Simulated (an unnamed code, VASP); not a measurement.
# PtSe2 (Sudovikovite) in two plane-wave programs

One calculation is typed for both programs; each brings its own data sets. How far apart do they land? The cell is taken from a series of runs on this material, whose earlier steps may have relaxed, scaled, displaced or heated it; both programs get it as it stands.

Program: the unnamed code. Level of theory: plane waves, with VASP 6.6.1 beside it; PBE with D3(BJ). Results are calculated unless marked as measured.

## Step 1: The starting structure

The structure is trigonal, space group P-3m1 (No. 164). The conventional cell has a = 3.847 Å, b = 3.847 Å, c = 4.693 Å, α = 90.00°, β = 90.00°, γ = 120.00°. Nearest to Se lie 3 Pt at 2.54 Å. Nearest to Pt lie 6 Se at 2.54 Å. Farther neighbours and most contacts between anions are not listed.

## Step 2: unnamed code: zone-centre phonons, PBE with D3(BJ)

The unnamed code runs on its PAW soft_1 files.

Second derivatives magnify differences that forces hide, and they need a tight electronic threshold.

Contents of input.yaml:

```yaml
crystal:
  lattice:
    - [3.8473025823, 0.0, 0.0]
    - [-1.9236512912, 3.3318617723, 0.0]
    - [0.0, 0.0, 4.6934144243]
  atoms:
    - { symbol: Se, position: [0.3333333333, 0.6666666667, 0.2640565308] }
    - { symbol: Se, position: [0.6666666667, 0.3333333333, 0.7359434692] }
    - { symbol: Pt, position: [0.0, 0.0, 0.0] }
kpoints:
  mp_grid: { grid: [15, 15, 10] }
hamiltonian:
  xc: pbe
  dispersion: d3bj
  pseudopotentials: { kind: paw, paw: { folder: soft_1 } }
scf:
  occupations: { method: methfessel_paxton, width: 0.2 }
output:
  eigenvalues: true
phonons:
  method: dfpt
```

The run is started by

```bash
$ dft run input.yaml --threads 4 --pin off --max-ram 10240MiB --backend cpu --events-out ev --progress --plain --runs-dir out
```

Numbers of over 12 decimals in the logs are rounded to 6 here.

Log:

```text
Engine: dft, x86_64-unknown-linux-gnu
Pseudopotentials: kind: paw
Pseudopotential: Se, paw, valence charge 16, recommended cutoff 420 eV (normal), soft_1/Se.paw
Pseudopotential: Pt, paw, valence charge 18, recommended cutoff 420 eV (normal), soft_1/Pt.paw
Functional definition: PBE
  parameter kappa = 0.804
  parameter beta = 0.066725
  exchange = pbe_x(kappa = kappa, mu = beta*pi^2/3)
  correlation = pbe_c(beta = beta)
Crystal: 3 atoms, lattice volume = 60.163 Å³
Basis set: ecut = 420 eV, 1143 PW (Γ), exchange–correlation on 54×54×64 points (8 copies of the dense FFT grid, shifted against one another)
Bands: 30, of which v1, the nominal top of the filled ones, is band 25 counted from 1 (24 counted from 0)
Symmetry: 12 space group operations
k-points: 608 of 2250 (irreducible under 2 space group operations, time reversal used)
Non-local potential: Se, projectors of the file, l = 0: 2, l = 1: 2, l = 2: 3, l = 3: 1
Non-local potential: Pt, projectors of the file, l = 0: 3, l = 1: 2, l = 2: 2, l = 3: 1
PAW form: soft (Blöchl's): semilocal exchange-correlation on the pseudo side does not see the compensation charge
PAW one-centre angular grid: Se, 590 points (default); XC on 64 Gauss nodes
PAW one-centre angular grid: Pt, 590 points (default); XC on 64 Gauss nodes
Initial density: superposition of atomic densities (chi_scale 0.1, normalization cell, long waves kept (reshape's long-wave potential 0.01 eV rms))
Initial wavefunctions: pseudopotential atomic-orbital guess
Functional: x = pbe(κ = 0.804, μ = 0.219515), c = pbe(β = 0.066725)
SCF iter   1: F=—  HF=-23465.555832 eV  |F-HF|=—  |Δ(HF+E_count)|=         —  Δρ=4.74e-2  dr2=6.60e-1  ethr=3.10e-3  ⟨swp⟩=4.9  Hψ=65659  notcnv=0
preconditioner: auto → Kerker (q_TF=auto, 2.645 Å⁻¹)  [metal: Δε(μ)=0.042 eV  Ē_g=9.919 eV  σ=0.200 eV  W_gap=0.18  n_scr=20 (ndim 8)  ℏωp=22.5 eV  f_vac=0.008  D(μ)=0.67/eV (n_scr^D=2)]
SCF iter   2: F=—  HF=-23465.460235 eV  |F-HF|=—  |Δ(HF+E_count)|=   9.56e-2  S|Δr|=    0.00e0  Δρ=2.64e-2  dr2=2.17e-1  ethr=1.32e-3  ⟨swp⟩=2.0  Hψ=25483  notcnv=0  defer=197
SCF iter   3: F=—  HF=-23465.418102 eV  |F-HF|=—  |Δ(HF+E_count)|=   4.21e-2  S|Δr|=    0.00e0  Δρ=3.43e-3  dr2=1.35e-2  ethr=4.35e-4  ⟨swp⟩=2.0  Hψ=26080  notcnv=0  defer=197
SCF iter   4: F=—  HF=-23465.418056 eV  |F-HF|=—  |Δ(HF+E_count)|=   4.62e-5  S|Δr|=    0.00e0  Δρ=1.10e-3  dr2=1.48e-3  ethr=2.69e-5  ⟨swp⟩=2.0  Hψ=30365  notcnv=0  defer=197
SCF iter   5: F=—  HF=-23465.417403 eV  |F-HF|=—  |Δ(HF+E_count)|=   6.53e-4  S|Δr|=    0.00e0  Δρ=6.22e-4  dr2=4.82e-4  ethr=2.96e-6  ⟨swp⟩=2.0  Hψ=30695  notcnv=0  defer=197
SCF iter   6: F=—  HF=-23465.417411 eV  |F-HF|=—  |Δ(HF+E_count)|=   8.37e-6  S|Δr|=    0.00e0  Δρ=2.29e-4  dr2=3.21e-5  ethr=9.63e-7  ⟨swp⟩=2.2  Hψ=25565  notcnv=0  defer=197
SCF iter   7: F=—  HF=-23465.417408 eV  |F-HF|=—  |Δ(HF+E_count)|=   3.72e-6  S|Δr|=    0.00e0  Δρ=5.63e-5  dr2=2.64e-6  ethr=6.41e-8  ⟨swp⟩=2.0  Hψ=32595  notcnv=0  defer=197
SCF iter   8: F=—  HF=-23465.417410 eV  |F-HF|=—  |Δ(HF+E_count)|=   2.48e-6  S|Δr|=    0.00e0  Δρ=2.06e-5  dr2=3.90e-7  ethr=5.28e-9  ⟨swp⟩=2.0  Hψ=25094  notcnv=0  defer=197
SCF iter   9: F=—  HF=-23465.417410 eV  |F-HF|=—  |Δ(HF+E_count)|=   1.24e-7  S|Δr|=    0.00e0  Δρ=6.20e-6  dr2=2.98e-8  ethr=7.80e-10  ⟨swp⟩=2.0  Hψ=25195  notcnv=0  defer=197
SCF iter  10: F=—  HF=-23465.417410 eV  |F-HF|=—  |Δ(HF+E_count)|=   1.97e-8  S|Δr|=    0.00e0  Δρ=3.01e-6  dr2=6.57e-9  ethr=5.96e-11  ⟨swp⟩=2.0  Hψ=25388  notcnv=0  defer=197
SCF iter  11: F=—  HF=-23465.417410 eV  |F-HF|=—  |Δ(HF+E_count)|=   4.48e-9  S|Δr|=    0.00e0  Δρ=1.11e-6  dr2=4.66e-10  ethr=1.31e-11  ⟨swp⟩=2.0  Hψ=24821  notcnv=0  defer=197
SCF iter  12: F=—  HF=-23465.417410 eV  |F-HF|=—  |Δ(HF+E_count)|=  2.76e-10  S|Δr|=    0.00e0  Δρ=2.25e-7  dr2=3.27e-11  ethr=1.00e-12  ⟨swp⟩=2.0  Hψ=26391  notcnv=0  defer=197
SCF iter  13: F=-23465.417410 eV  HF=-23465.417410 eV  |F-HF|=7.28e-12  |Δ(HF+E_count)|=  2.18e-11  S|Δr|=    0.00e0  Δρ=7.47e-8  dr2=2.12e-12  ethr=1.00e-12  ⟨swp⟩=7.0  Hψ=88232  notcnv=0
the search or the solves at the SCF's close seem to have found levels that the self-consistency loop had missed (the run counts 4). By its estimate they hold under 1e-12 electrons; where the run keeps them, the occupations were computed again with them
SCF 1 converged in 13 iterations: F = -23465.417410 eV  dr2 = 2.12e-12
  greatest PAW one-centre occupation: 1.000 electrons in one spin orbital (limit 2), on the Pt atom at site 2 (counted from 0), in its partial waves of l = 0
DFPT response loops at Γ: preconditioner auto → Kerker (q_TF=auto, 2.645 Å⁻¹) (partly filled bands, converged f_vac=0.020); β = 1.00, the filter's whole step (`scf.mixing.beta` (0.50) is not read by the response loops under this deck's `scf.mixing.preconditioner`; to damp them name `kerker` or `kerker_dos`, under which they read `scf.mixing.beta`, and type it under 1.00, their step now; both keys bind the ground state too); Broyden in place of MSR1
SCF converged after 13 iterations
Stability not checked: this state was not tested for a lower state beside it, because cold or Methfessel-Paxton smearing, or corrected tetrahedra, fill the levels in a way that the test cannot read (fill_not_monotonic; see scf.lower_state_search)
Free energy (F): -23465.417410 eV
Harris-Foulkes:  -23465.417410 eV  (|F-HF|=7.28e-12)
Internal energy: -23465.418034 eV  (E = F + TS)
E sigma→0 (E₀):  -23465.417566 eV
Entropy (-TS):   0.000624 eV (0.208 meV/atom)
Fermi energy:    13.007000 eV
--- Per-component energies (eV) ---
  E_band       = -964.605227
  E_kinetic    = 816.646929
  E_local      = -6894.514677  (includes V_loc(G=0)·N_el)
  E_nonlocal   = -503.844776
  E_hartree    = 3382.418640
  E_xc         = -402.508814
  E_vxc        = -452.226079  (∫ρ·V_xc dr)
  E_paw        = -13744.730980  (= ΣΔE_a)
  E_vpaw       = -695.504340  (= ΣTr[D̂ρ^β])
  E_aug_tail   = 0.000355  (compensation charges beyond the density's cutoff)
  E_ewald      = -6117.432509
  E_disp       = -1.452200  (pairwise vdW)
  E_smearing   = 0.000624  (= −TS)
  E_closure    = 0.000000  (closes the sum)
  Σ components = -23465.417410   (vs F -23465.417410, Δ=0.00e0)
--- Band table (eV; the first three rows and the last of 608) ---
  k-point 0: bands = [... 21 lower, 10.7567, 11.9596, 11.9596, 13.8691, 14.0108, 14.0108, 16.2848, 16.9058, ... 1 higher]
  k-point 1: bands = [... 21 lower, 10.7518, 11.8697, 11.8697, 13.5423, 14.1412, 14.1412, 16.3947, 17.2238, ... 1 higher]
  k-point 2: bands = [... 21 lower, 10.7310, 11.6622, 11.6622, 12.8251, 14.4648, 14.4648, 16.7470, 17.8769, ... 1 higher]
  k-point 607: bands = [... 21 lower, 9.7807, 10.1786, 10.5913, 11.8065, 13.8615, 14.1154, 17.5683, 20.0249, ... 1 higher]
--- Phonons (Γ-DFPT): 4 representative perturbations + reference, on 608 of 2250 k-points (Σ response iterations 12) ---
  k mesh reduced under 2 symmetry operations, with k and −k counted as one. Each operation leaves every solved perturbation unchanged. A smaller set is not used because it would not reduce the number of displacements times k-points to solve
  ASR residual: 7.596e-5 → 0.000e0 eV/Å²; symmetrization residual: 1.924e-5 eV/Å²
  pairwise dispersion correction: d3bj (s6 = 1.0, s8 = 0.7875, a1 = 0.4289, a2_bohr = 4.4407), with the weights of each atom's references fixed at the reference crystal's, and the forces and stress that the weights' published response gives there kept as a pressure on the atom's counted neighbours (hamiltonian.dispersion)
  ASR residual per site (eV/Å²): 1.43e-5 1.43e-5 7.60e-5
  Γ frequencies (cm⁻¹): 0.00 0.00 0.00 154.12 154.12 200.20 201.84 201.84 210.97
  non-analytic LO–TO correction: not included (Born effective charges unavailable; polar crystals: no LO–TO splitting at Γ)
```

Elapsed: 5.7 min, on 4 threads of Intel Xeon at 2.50GHz (Skylake/Cascade Lake), shared host; peak memory 3.3 GiB.

[end of part 1 of 2]

[Lines on the potential files, build, host, timing and source positions are cut from VASP's logs without a mark.]

[Logs are printed without paths, hosts, clocks, repeated set-up lines and the standing remarks that a program may print on its own settings, such as how far it seeks lower states.]

[Hosts, paths, dates, database ids (printed as entryN), source tags and the programs' standing remarks are cut or masked in the printed files.]

[VASP runs that did not converge can be left out without a line of their own.]
